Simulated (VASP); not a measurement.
# BeOs3: accuracy against cost in the SCF solver and smearing, part 3 of 5

How sensitive are energy, pressure and forces of BeOs3 to the SCF solver and smearing? The atoms are off their equilibrium sites, so that forces can be compared too. The series runs use PBEsol, on a cell relaxed with PBE. The cell is invented: it takes the structure of a Materials Project entry for MgRh3 (space group 44 there), with all of its atoms replaced by other elements, volume scaled by an estimate. It may not be a known or stable phase.

VASP 6.6.1, plane waves and PAW; the level of theory is named at each step.

Still holding for the runs below: The k-mesh is coarse for a metal.

So far. Step 4 (SCF solver: ALGO = Normal): The series starts at -9.9694 eV an atom and -8.37 GPa, after 15 cycles in 72 s. Step 5 (SCF solver: ALGO = Fast): Against the first of the series the energy stays within 0.01 meV an atom; the pressure moves by -0.03 GPa, after 19 cycles in 92 s.

## Step 6: SCF solver: ALGO = VeryFast

Level of this step: PBEsol; plane waves and PAW (Os, Be); invented cell (VASP).

The input, INCAR:

```
SYSTEM = BeOs3
PREC = Accurate
ENCUT = 400
EDIFF = 1E-06
NELM = 100
ISMEAR = -1
SIGMA = 0.05
LREAL = .FALSE.
ALGO = VeryFast
GGA = PS
LORBIT = 11
LWAVE = .FALSE.
LCHARG = .FALSE.
KPAR = 2
ISIF = 2
```

The input, POSCAR:

```
BeOs3
1.0
   -1.3664569133      4.3516864410      2.2734699165
    1.3664569133     -4.3516864410      2.2734699165
    1.3664569133      4.3516864410     -2.2734699165
Os Be
3 1
Direct
    0.7281230000      0.0025310000      0.7418340000
    0.2645100000     -0.0014330000      0.2696020000
    0.6890260000      0.6871380000     -0.0003980000
    0.1554780000      0.6490780000      0.4984420000
```

The input, KPOINTS:

```
Automatic mesh
0
Gamma
5 8 7
0 0 0
```

The projector-augmented-wave data sets are Os and Be (PBE family, release 64).

Command:

```console
> mpirun -np 2 vasp_std
```

The log of the run:

```text
[... set-up lines as in an earlier step ...]
 entering main loop
       N       E                     dE             d eps       ncg     rms          rms(c)
RMM:   1     0.216168678132E+03    0.21617E+03   -0.78123E+03  2397   0.101E+03
RMM:   2     0.261940941764E+02   -0.18997E+03   -0.19069E+03  2397   0.304E+02
RMM:   3    -0.190510752349E+02   -0.45245E+02   -0.42213E+02  2397   0.119E+02
RMM:   4    -0.320062925401E+02   -0.12955E+02   -0.10252E+02  2397   0.920E+01
[...]
RMM:  20    -0.398883500183E+02    0.79089E-05   -0.10843E-04  6113   0.603E-02    0.593E-02
RMM:  21    -0.398883537399E+02   -0.37216E-05   -0.32368E-05  6864   0.322E-02    0.188E-02
RMM:  22    -0.398883538347E+02   -0.94802E-07   -0.47118E-06  4364   0.116E-02
   1 F= -.39888354E+02 E0= -.39877498E+02  d E =-.217116E-01
```

It took 1.8 min on 2 MPI ranks of AMD EPYC 9R14 (Zen 4), shared host; peak memory 0.46 GiB; 3.5 min of CPU time.

OUTCAR, selected parts (step 6):

```text
  Total       -3.2413517     -2.4455774     -2.7734738     -0.0910110     -0.0583685      0.0502987
  in kB      -96.0359871    -72.4584856    -82.1735222     -2.6965072     -1.7293638      1.4902686
  external PRESSURE =     -83.5559983 kB  Pullay stress =       0.0000000 kB

 POSITION                                       TOTAL-FORCE (eV/Angst)
 -----------------------------------------------------------------------------------
      0.02219      6.38578     -0.02542        -0.169865     -0.044316      0.368686
      1.37146     -2.02116      2.25864        -0.002820      0.072411      0.112852
      1.36333      4.35817      0.85610         0.149820      0.026840     -0.417129
      1.35558      0.02107      0.69594         0.022865     -0.054936     -0.064408
 -----------------------------------------------------------------------------------
    total drift:                               -0.000007     -0.000013     -0.000269

  FREE ENERGIE OF THE ION-ELECTRON SYSTEM (eV)
  ---------------------------------------------------
  free  energy   TOTEN  =       -39.8883538347 eV

  energy  without entropy=      -39.8666422843  energy(sigma->0) =      -39.87749806

[... 2 parts as in an earlier step ...]

[... 1 further part left out ...]
[key lines of the parts left out:]
E-fermi :   7.6613
```

Against the first of the series the energy stays within 0.01 meV an atom; the pressure moves by +0.01 GPa, after 22 cycles in 1.8 min.

## Step 7: SCF solver: ALGO = All

Changes to INCAR since step 6:

```diff
@@ -8,3 +8,3 @@
 LREAL = .FALSE.
-ALGO = VeryFast
+ALGO = All
 GGA = PS
```

POSCAR is that of step 6.

KPOINTS is that of step 6.

Command:

```console
> mpirun -np 2 vasp_std
```

The log of the run:

```text
[... set-up lines as in an earlier step ...]
 entering main loop
       N       E                     dE             d eps       ncg     rms           ort
DAV:   1     0.122878509747E+03    0.12288E+03   -0.11009E+04  2397   0.120E+03
DAV:   2    -0.284923196801E+02   -0.15137E+03   -0.14726E+03  2397   0.398E+02
DAV:   3    -0.422370652326E+02   -0.13745E+02   -0.13253E+02  2397   0.799E+01
DAV:   4    -0.425971466095E+02   -0.36008E+00   -0.35776E+00  2397   0.163E+01
DAV:   5    -0.426044305917E+02   -0.72840E-02   -0.72660E-02  2397   0.194E+00
SDA:   6    -0.364176238178E+02    0.61868E+01   -0.72660E-02  2397   0.151E+02   0.000E+00
 gam= 0.000 g(H,U,f)=  0.120E+02 0.280E+01 0.295E+00 ort(H,U,f) = 0.000E+00 0.000E+00 0.000E+00
 gam= 0.000 trial= 0.400  step=  0.3900 mean=  0.4000
CGA:   7    -0.393703440786E+02   -0.29527E+01   -0.29517E+01  2397   0.196E+01  -0.802E-01
 gam= 0.129 g(H,U,f)=  0.116E+01 0.737E+00 0.651E-01 ort(H,U,f) = 0.143E+00-0.153E+00-0.702E-01
 gam= 0.129 trial= 0.399  step=  0.2978 mean=  0.3990
[...]
gam= 0.400 trial= 0.549  step=  0.8797 mean=  0.5490
CGA:  19    -0.398883418862E+02   -0.18290E-04   -0.18252E-04  2397   0.151E-04   0.216E-06
 gam= 0.362 g(H,U,f)=  0.133E-04 0.150E-05 0.252E-06 ort(H,U,f) = 0.643E-06-0.439E-06 0.113E-07
 gam= 0.362 trial= 0.582  step=  0.8595 mean=  0.5820
CGA:  20    -0.398883484774E+02   -0.65912E-05   -0.65080E-05  2397   0.118E-04   0.591E-06
 gam= 0.782 g(H,U,f)=  0.718E-05 0.416E-05 0.445E-06 ort(H,U,f) = 0.153E-05-0.105E-05 0.113E-06
 gam= 0.782 trial= 0.610  step=  0.3442 mean=  0.6098
CGA:  21    -0.398883505542E+02   -0.20768E-05   -0.21078E-05  2397   0.439E-05   0.234E-06
 gam= 0.373 g(H,U,f)=  0.340E-05 0.921E-06 0.666E-07 ort(H,U,f) = 0.128E-05-0.982E-06-0.604E-07
 gam= 0.373 trial= 0.583  step=  0.7702 mean=  0.5832
CGA:  22    -0.398883522931E+02   -0.17389E-05   -0.17247E-05  2397   0.180E-05   0.150E-06
 gam= 0.410 g(H,U,f)=  0.161E-05 0.177E-06 0.993E-08 ort(H,U,f) = 0.224E-06-0.584E-07-0.160E-07
 gam= 0.410 trial= 0.602  step=  0.8239 mean=  0.6019
CGA:  23    -0.398883530581E+02   -0.76503E-06   -0.76642E-06  2397   0.981E-06  -0.172E-07
 gam= 0.545 g(H,U,f)=  0.726E-06 0.228E-06 0.267E-07 ort(H,U,f) = 0.567E-07-0.621E-07-0.117E-07
 gam= 0.545 trial= 0.624  step=  0.4440 mean=  0.6241
 final diagonalization occupied
   1 F= -.39888353E+02 E0= -.39877498E+02  d E =-.217098E-01
```

Run time: 1.7 min. Hardware: 2 MPI ranks; peak memory 0.61 GiB.

Parts of OUTCAR (step 7):

```text
  Total       -3.2451359     -2.4528963     -2.7791498     -0.0911008     -0.0582413      0.0503129
  in kB      -96.1481061    -72.6753326    -82.3416938     -2.6991683     -1.7255948      1.4906884
  external PRESSURE =     -83.7217108 kB  Pullay stress =       0.0000000 kB

 POSITION                                       TOTAL-FORCE (eV/Angst)
 -----------------------------------------------------------------------------------
      0.02219      6.38578     -0.02542        -0.169897     -0.044282      0.368541
      1.37146     -2.02116      2.25864        -0.002787      0.071915      0.112609
      1.36333      4.35817      0.85610         0.149820      0.027192     -0.415857
      1.35558      0.02107      0.69594         0.022865     -0.054825     -0.065293
 -----------------------------------------------------------------------------------
    total drift:                                0.000014     -0.000189      0.001079

  FREE ENERGIE OF THE ION-ELECTRON SYSTEM (eV)
  ---------------------------------------------------
  free  energy   TOTEN  =       -39.8883530581 eV

  energy  without entropy=      -39.8666432253  energy(sigma->0) =      -39.87749814

[... 2 parts as in an earlier step ...]

[... 1 further part left out ...]
[key lines of the parts left out:]
E-fermi :   7.6612
```

Against the first of the series the energy stays within 0.01 meV an atom; the pressure moves by -0.01 GPa, after 23 cycles in 1.7 min.

## Step 8: SCF solver: ALGO = Damped

Changes to INCAR since step 7:

```diff
@@ -8,3 +8,3 @@
 LREAL = .FALSE.
-ALGO = All
+ALGO = Damped
 GGA = PS
```

POSCAR is that of step 7.

KPOINTS is that of step 7.

Command:

```console
> mpirun -np 2 vasp_std
```

The log of the run:

```text
[... set-up lines as in an earlier step ...]
 entering main loop
       N       E                     dE             d eps       ncg     rms           ort
DAV:   1     0.261251472778E+03    0.26125E+03   -0.92952E+03  2397   0.120E+03
DAV:   2     0.171949263095E+02   -0.24406E+03   -0.23817E+03  2397   0.500E+02
DAV:   3    -0.297272740163E+02   -0.46922E+02   -0.45261E+02  2397   0.162E+02
DAV:   4    -0.387837516038E+02   -0.90565E+01   -0.86818E+01  2397   0.773E+01
[...]
DMP:  98    -0.398882813720E+02   -0.26982E-05   -0.26320E-05  2397   0.402E-05   0.669E-05
DMP:  99    -0.398882839828E+02   -0.26108E-05   -0.25425E-05  2397   0.388E-05   0.648E-05
DMP: 100    -0.398882865058E+02   -0.25230E-05   -0.24651E-05  2397   0.377E-05   0.625E-05
 final diagonalization occupied
 -----------------------------------------------------------------------------
|                                                                             |
|           W    W    AA    RRRRR   N    N  II  N    N   GGGG   !!!           |
|           W    W   A  A   R    R  NN   N  II  NN   N  G    G  !!!           |
|           W    W  A    A  R    R  N N  N  II  N N  N  G       !!!           |
|           W WW W  AAAAAA  RRRRR   N  N N  II  N  N N  G  GGG   !            |
|           WW  WW  A    A  R   R   N   NN  II  N   NN  G    G                |
|           W    W  A    A  R    R  N    N  II  N    N   GGGG   !!!           |
|                                                                             |
|     The electronic self-consistency was not achieved in the given           |
|     number of steps (NELM). The forces and other quantities evaluated       |
|     might not be reliable so examine the results carefully. If you find     |
|     spurious results, we suggest increasing NELM, if you were close to      |
|     convergence or switching to a different ALGO or adjusting the           |
|     density mixing parameters otherwise.                                    |
|                                                                             |
 -----------------------------------------------------------------------------

   1 F= -.39888287E+02 E0= -.39877425E+02  d E =-.217221E-01
```

Wall time 4.8 min (2 MPI ranks); peak memory 0.62 GiB.

OUTCAR, selected parts (step 8):

```text
 k-point     1 :       0.0000    0.0000    0.0000
  band No.  band energies     occupation
    ...
      8       5.7284      2.00000
      9       6.4015      2.00000
     10       6.4152      2.00000
     11       6.5632      2.00000
     12       6.6762      2.00000
     13       7.9076      0.01445
     14       8.0368      0.00110
     15       8.7922      0.00000
     16       9.1056      0.00000
     17       9.2120      0.00000

  Total       -3.2461930     -2.4502556     -2.7772936     -0.0905195     -0.0583615      0.0508566
  in kB      -96.1794244    -72.5970919    -82.2866994     -2.6819464     -1.7291553      1.5067988
  external PRESSURE =     -83.6877386 kB  Pullay stress =       0.0000000 kB

 POSITION                                       TOTAL-FORCE (eV/Angst)
 -----------------------------------------------------------------------------------
      0.02219      6.38578     -0.02542        -0.169348     -0.044332      0.368373
      1.37146     -2.02116      2.25864        -0.002941      0.072313      0.112943
      1.36333      4.35817      0.85610         0.149375      0.026942     -0.416813
      1.35558      0.02107      0.69594         0.022914     -0.054922     -0.064503
 -----------------------------------------------------------------------------------
    total drift:                               -0.000005      0.000086      0.000056

  FREE ENERGIE OF THE ION-ELECTRON SYSTEM (eV)
  ---------------------------------------------------
  free  energy   TOTEN  =       -39.8882865058 eV

  energy  without entropy=      -39.8665643600  energy(sigma->0) =      -39.87742543

[... 9 parts as in an earlier step ...]

[... 10 further parts left out ...]
[key lines of the parts left out:]
E-fermi :   7.6615
```

EDIFF was not reached within NELM cycles, so the run counts as unconverged.

## Step 9: SCF solver: AMIX = 0.1, BMIX = 0.01

Changes to INCAR since step 8:

```diff
@@ -8,3 +8,3 @@
 LREAL = .FALSE.
-ALGO = Damped
+ALGO = Normal
 GGA = PS
@@ -15 +15,3 @@
 ISIF = 2
+AMIX = 0.1
+BMIX = 0.01
```

POSCAR is that of step 8.

KPOINTS is that of step 8.

Command:

```console
> mpirun -np 2 vasp_std
```

The log of the run:

```text
[... set-up lines as in an earlier step ...]
 entering main loop
       N       E                     dE             d eps       ncg     rms          rms(c)
[... 5 cycles as in an earlier step ...]
DAV:   6    -0.415436083437E+02    0.10608E+01   -0.85710E-01  7094   0.601E+00    0.231E+01
DAV:   7    -0.401265897230E+02    0.14170E+01   -0.79479E+00  6982   0.186E+01    0.735E+00
DAV:   8    -0.400427845225E+02    0.83805E-01   -0.35230E-01  6512   0.483E+00    0.414E+00
DAV:   9    -0.398978925645E+02    0.14489E+00   -0.61220E-01  6307   0.439E+00    0.100E+00
[...]
DAV:  17    -0.398883559396E+02    0.12278E-05   -0.13914E-06  2687   0.103E-02    0.464E-03
DAV:  18    -0.398883548291E+02    0.11104E-05   -0.10090E-06  2549   0.705E-03    0.233E-03
DAV:  19    -0.398883538707E+02    0.95845E-06   -0.29578E-07  2522   0.709E-03
   1 F= -.39888354E+02 E0= -.39877499E+02  d E =-.217094E-01
```

Elapsed: 96 s, on 2 MPI ranks; peak memory 0.45 GiB.

OUTCAR, selected parts (step 9):

```text
  Total       -3.2466462     -2.4545321     -2.7815746     -0.0910720     -0.0582054      0.0503534
  in kB      -96.1928544    -72.7237980    -82.4135371     -2.6983154     -1.7245324      1.4918889
  external PRESSURE =     -83.7767298 kB  Pullay stress =       0.0000000 kB

 POSITION                                       TOTAL-FORCE (eV/Angst)
 -----------------------------------------------------------------------------------
      0.02219      6.38578     -0.02542        -0.169886     -0.044272      0.368665
      1.37146     -2.02116      2.25864        -0.002832      0.072364      0.112794
      1.36333      4.35817      0.85610         0.149842      0.026831     -0.416867
      1.35558      0.02107      0.69594         0.022877     -0.054923     -0.064592
 -----------------------------------------------------------------------------------
    total drift:                                0.000004     -0.000002      0.000171

  FREE ENERGIE OF THE ION-ELECTRON SYSTEM (eV)
  ---------------------------------------------------
  free  energy   TOTEN  =       -39.8883538707 eV

  energy  without entropy=      -39.8666444788  energy(sigma->0) =      -39.87749917

[... 2 parts as in an earlier step ...]

[... 1 further part left out ...]
[key lines of the parts left out:]
E-fermi :   7.6615
```

Against the first of the series the energy stays within 0.01 meV an atom; the pressure moves by -0.01 GPa, after 19 cycles in 96 s.

## Step 10: SCF solver: AMIX = 0.8

Changes to INCAR since step 9:

```diff
@@ -15,3 +15,2 @@
 ISIF = 2
-AMIX = 0.1
-BMIX = 0.01
+AMIX = 0.8
```

POSCAR is that of step 9.

KPOINTS is that of step 9.

Command:

```console
> mpirun -np 2 vasp_std
```

The log of the run:

```text
[... set-up lines as in an earlier step ...]
 entering main loop
       N       E                     dE             d eps       ncg     rms          rms(c)
[... 5 cycles as in an earlier step ...]
DAV:   6    -0.413637699917E+02    0.12407E+01   -0.36627E+01  6931   0.423E+01    0.624E+00
DAV:   7    -0.419186388691E+02   -0.55487E+00   -0.34149E+01  7963   0.441E+01    0.113E+01
DAV:   8    -0.400109177524E+02    0.19077E+01   -0.13839E+01  8475   0.357E+01    0.510E+00
DAV:   9    -0.398870090306E+02    0.12391E+00   -0.10655E+00  6825   0.849E+00    0.177E+00
[...]
DAV:  14    -0.398883570184E+02    0.11523E-04   -0.41192E-05  6875   0.607E-02    0.178E-02
DAV:  15    -0.398883542036E+02    0.28149E-05   -0.46419E-06  4275   0.195E-02    0.700E-03
DAV:  16    -0.398883535449E+02    0.65864E-06   -0.79539E-07  2733   0.872E-03
   1 F= -.39888354E+02 E0= -.39877499E+02  d E =-.217098E-01
```

It took 81 s on 2 MPI ranks; peak memory 0.45 GiB; 2.7 min of CPU time.

OUTCAR, selected parts (step 10):

```text
  Total       -3.2441457     -2.4520590     -2.7785382     -0.0910803     -0.0585428      0.0503056
  in kB      -96.1187688    -72.6505248    -82.3235745     -2.6985622     -1.7345280      1.4904735
  external PRESSURE =     -83.6976227 kB  Pullay stress =       0.0000000 kB

 POSITION                                       TOTAL-FORCE (eV/Angst)
 -----------------------------------------------------------------------------------
      0.02219      6.38578     -0.02542        -0.169882     -0.044436      0.368629
      1.37146     -2.02116      2.25864        -0.002830      0.072256      0.112717
      1.36333      4.35817      0.85610         0.149837      0.027103     -0.416732
      1.35558      0.02107      0.69594         0.022875     -0.054924     -0.064613
 -----------------------------------------------------------------------------------
    total drift:                               -0.000002     -0.000037      0.000169

  FREE ENERGIE OF THE ION-ELECTRON SYSTEM (eV)
  ---------------------------------------------------
  free  energy   TOTEN  =       -39.8883535449 eV

  energy  without entropy=      -39.8666437768  energy(sigma->0) =      -39.87749866

[... 2 parts as in an earlier step ...]

[... 1 further part left out ...]
[key lines of the parts left out:]
E-fermi :   7.6614
```

Against the first of the series the energy stays within 0.01 meV an atom and the pressure within 0.01 GPa, after 16 cycles in 81 s.

## Step 11: SCF solver: IMIX = 1, AMIX = 0.2

Changes to INCAR since step 10:

```diff
@@ -15,2 +15,3 @@
 ISIF = 2
-AMIX = 0.8
+IMIX = 1
+AMIX = 0.2
```

POSCAR is that of step 10.

KPOINTS is that of step 10.

Command:

```console
> mpirun -np 2 vasp_std
```

The log of the run:

```text
[... set-up lines as in an earlier step ...]
 entering main loop
       N       E                     dE             d eps       ncg     rms          rms(c)
[... 5 cycles as in an earlier step ...]
DAV:   6    -0.410545764842E+02    0.15499E+01   -0.19725E+00  7007   0.920E+00    0.193E+01
DAV:   7    -0.404493622927E+02    0.60521E+00   -0.74422E-01  7693   0.587E+00    0.137E+01
DAV:   8    -0.401838496581E+02    0.26551E+00   -0.21339E-01  7335   0.310E+00    0.999E+00
DAV:   9    -0.400530998773E+02    0.13075E+00   -0.77635E-02  7273   0.189E+00    0.742E+00
[...]
DAV:  30    -0.398883551228E+02    0.22769E-05   -0.57278E-07  2447   0.574E-03    0.445E-02
DAV:  31    -0.398883538899E+02    0.12329E-05   -0.43166E-07  2433   0.506E-03    0.366E-02
DAV:  32    -0.398883532685E+02    0.62135E-06   -0.29022E-07  2423   0.425E-03
   1 F= -.39888353E+02 E0= -.39877499E+02  d E =-.217093E-01
```

It took 2.2 min on 2 MPI ranks; peak memory 0.44 GiB; 4.4 min of CPU time.

OUTCAR, selected parts (step 11):

```text
  Total       -3.2494100     -2.4563441     -2.7843315     -0.0911092     -0.0581582      0.0502301
  in kB      -96.2747409    -72.7774851    -82.4952199     -2.6994179     -1.7231338      1.4882366
  external PRESSURE =     -83.8491486 kB  Pullay stress =       0.0000000 kB

 POSITION                                       TOTAL-FORCE (eV/Angst)
 -----------------------------------------------------------------------------------
      0.02219      6.38578     -0.02542        -0.169881     -0.044608      0.368814
      1.37146     -2.02116      2.25864        -0.002834      0.072667      0.113004
      1.36333      4.35817      0.85610         0.149844      0.026862     -0.417122
      1.35558      0.02107      0.69594         0.022871     -0.054920     -0.064695
 -----------------------------------------------------------------------------------
    total drift:                                0.000001     -0.000027      0.000008

  FREE ENERGIE OF THE ION-ELECTRON SYSTEM (eV)
  ---------------------------------------------------
  free  energy   TOTEN  =       -39.8883532685 eV

  energy  without entropy=      -39.8666439539  energy(sigma->0) =      -39.87749861

[... 2 parts as in an earlier step ...]

[... 1 further part left out ...]
[key lines of the parts left out:]
E-fermi :   7.6612
```

Against the first of the series the energy stays within 0.01 meV an atom; the pressure moves by -0.02 GPa, after 32 cycles in 2.2 min.

## Step 12: The SCF solver series as a table

This step: convergence of PBEsol results with the solver; plane waves and PAW; invented cell (VASP 6.6.1).

No new run; the numbers come from the runs before.

Differences are taken from the run with ALGO = Normal. Results of the series, by row:

```csv
setting,status,energy less the reference (meV/atom),pressure (GPa),largest force difference (meV/Å),SCF cycles,wall time (s)
ALGO = Normal,converged,0,-8.367,0,15,72
ALGO = Fast,converged,-1.72e-4,-8.392,0.099,19,92
ALGO = VeryFast,converged,1.05e-4,-8.356,0.173,22,105
ALGO = All,converged,8.50e-5,-8.372,1.099,23,100
ALGO = Damped,not_converged,-,-,-,-,287.1
"AMIX = 0.1, BMIX = 0.01",converged,-1.72e-4,-8.378,0.117,19,96
AMIX = 0.8,converged,-4.50e-5,-8.37,0.224,16,81
"IMIX = 1, AMIX = 0.2",converged,-3.25e-5,-8.385,0.259,32,134
```

(Part 3 of 5 ends here.)

[Lines on the potential files, build, host, timing and source positions are cut from VASP's logs without a mark.]

[Logs are printed without paths, hosts, clocks, repeated set-up lines and the standing remarks that a program may print on its own settings, such as how far it seeks lower states.]

[Hosts, paths, dates, database ids (printed as entryN), source tags and the programs' standing remarks are cut or masked in the printed files.]

[A measured line is paired with the nearest computed mode of its activity, which favours agreement.]

[In band tables of VASP the shares of atoms and orbitals are scaled to a sum of 1 inside the atoms' spheres.]
